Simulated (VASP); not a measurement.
Write the native input for VASP 6.6.1 that does the following.

| Property | Result |
| --- | --- |
| Task | single point |
| Functional | PBE |
| Potentials or basis | VASP PAW PBE potentials, release 64 (Sr_sv, Cd) |
| Cutoff | 520 eV |
| k mesh | 10 × 8 × 6 |
| Occupations | gaussian, width 0.1 eV |
| Spin | no spin polarisation |
| Dipole correction | no |
| Further INCAR settings | ALGO = Fast; EDIFF = 1e-06; NBANDS = 29 |

The structure of Sr3Cd lies in POSCAR:

```
Sr3Cd
1.0
    4.1020149853      0.0000000000      0.0000000000
    0.0000000000      6.1245761683      0.0000000000
    0.0000000000      0.0000000000      6.6962310052
Sr Cd
3 1
Direct
    0.0000000000      0.0000000000      0.0031675968
    0.5000000000      0.0000000000      0.4914486913
    0.5000000000      0.5000000000      0.8409672513
    0.0000000000      0.5000000000      0.3310824607
```

The cell comes from a database or a generator and needn't be the stable form of this composition.

The cell isn't the ideal one: Mg replaced by Cd, lengths x 1.002, strained and moved within the space group.

The input as run:

INCAR

```
  PREC = Accurate
  ENCUT = 520
  EDIFF = 1E-6
  ISMEAR = 0
  SIGMA = 0.1
  LREAL = F
  LASPH = T
  NELM = 100
  ALGO = Fast
  ISIF = 2
  LWAVE = F
  LCHARG = F
  GGA = PE
  NBANDS = 29
```

KPOINTS

```
Automatic mesh
0
Gamma
  10 8 6
```

Potentials or basis: VASP PAW PBE potentials, release 64 (Sr_sv, Cd).

Run with:

```sh
$ cat potpaw_PBE.64/Sr_sv/POTCAR potpaw_PBE.64/Cd/POTCAR > POTCAR
$ mpirun -np 1 vasp_std > vasp.out
```

Results of the run:

- Pressure: 0.6 GPa
- Largest force: 0.306 eV/Å
- Band gap on the k mesh: none (metal or under the smearing width)

It took 7 min on 1 thread of AMD EPYC 9R45 96-Core Processor (Zen 5), with other jobs on the host, peak memory 0.61 GiB.
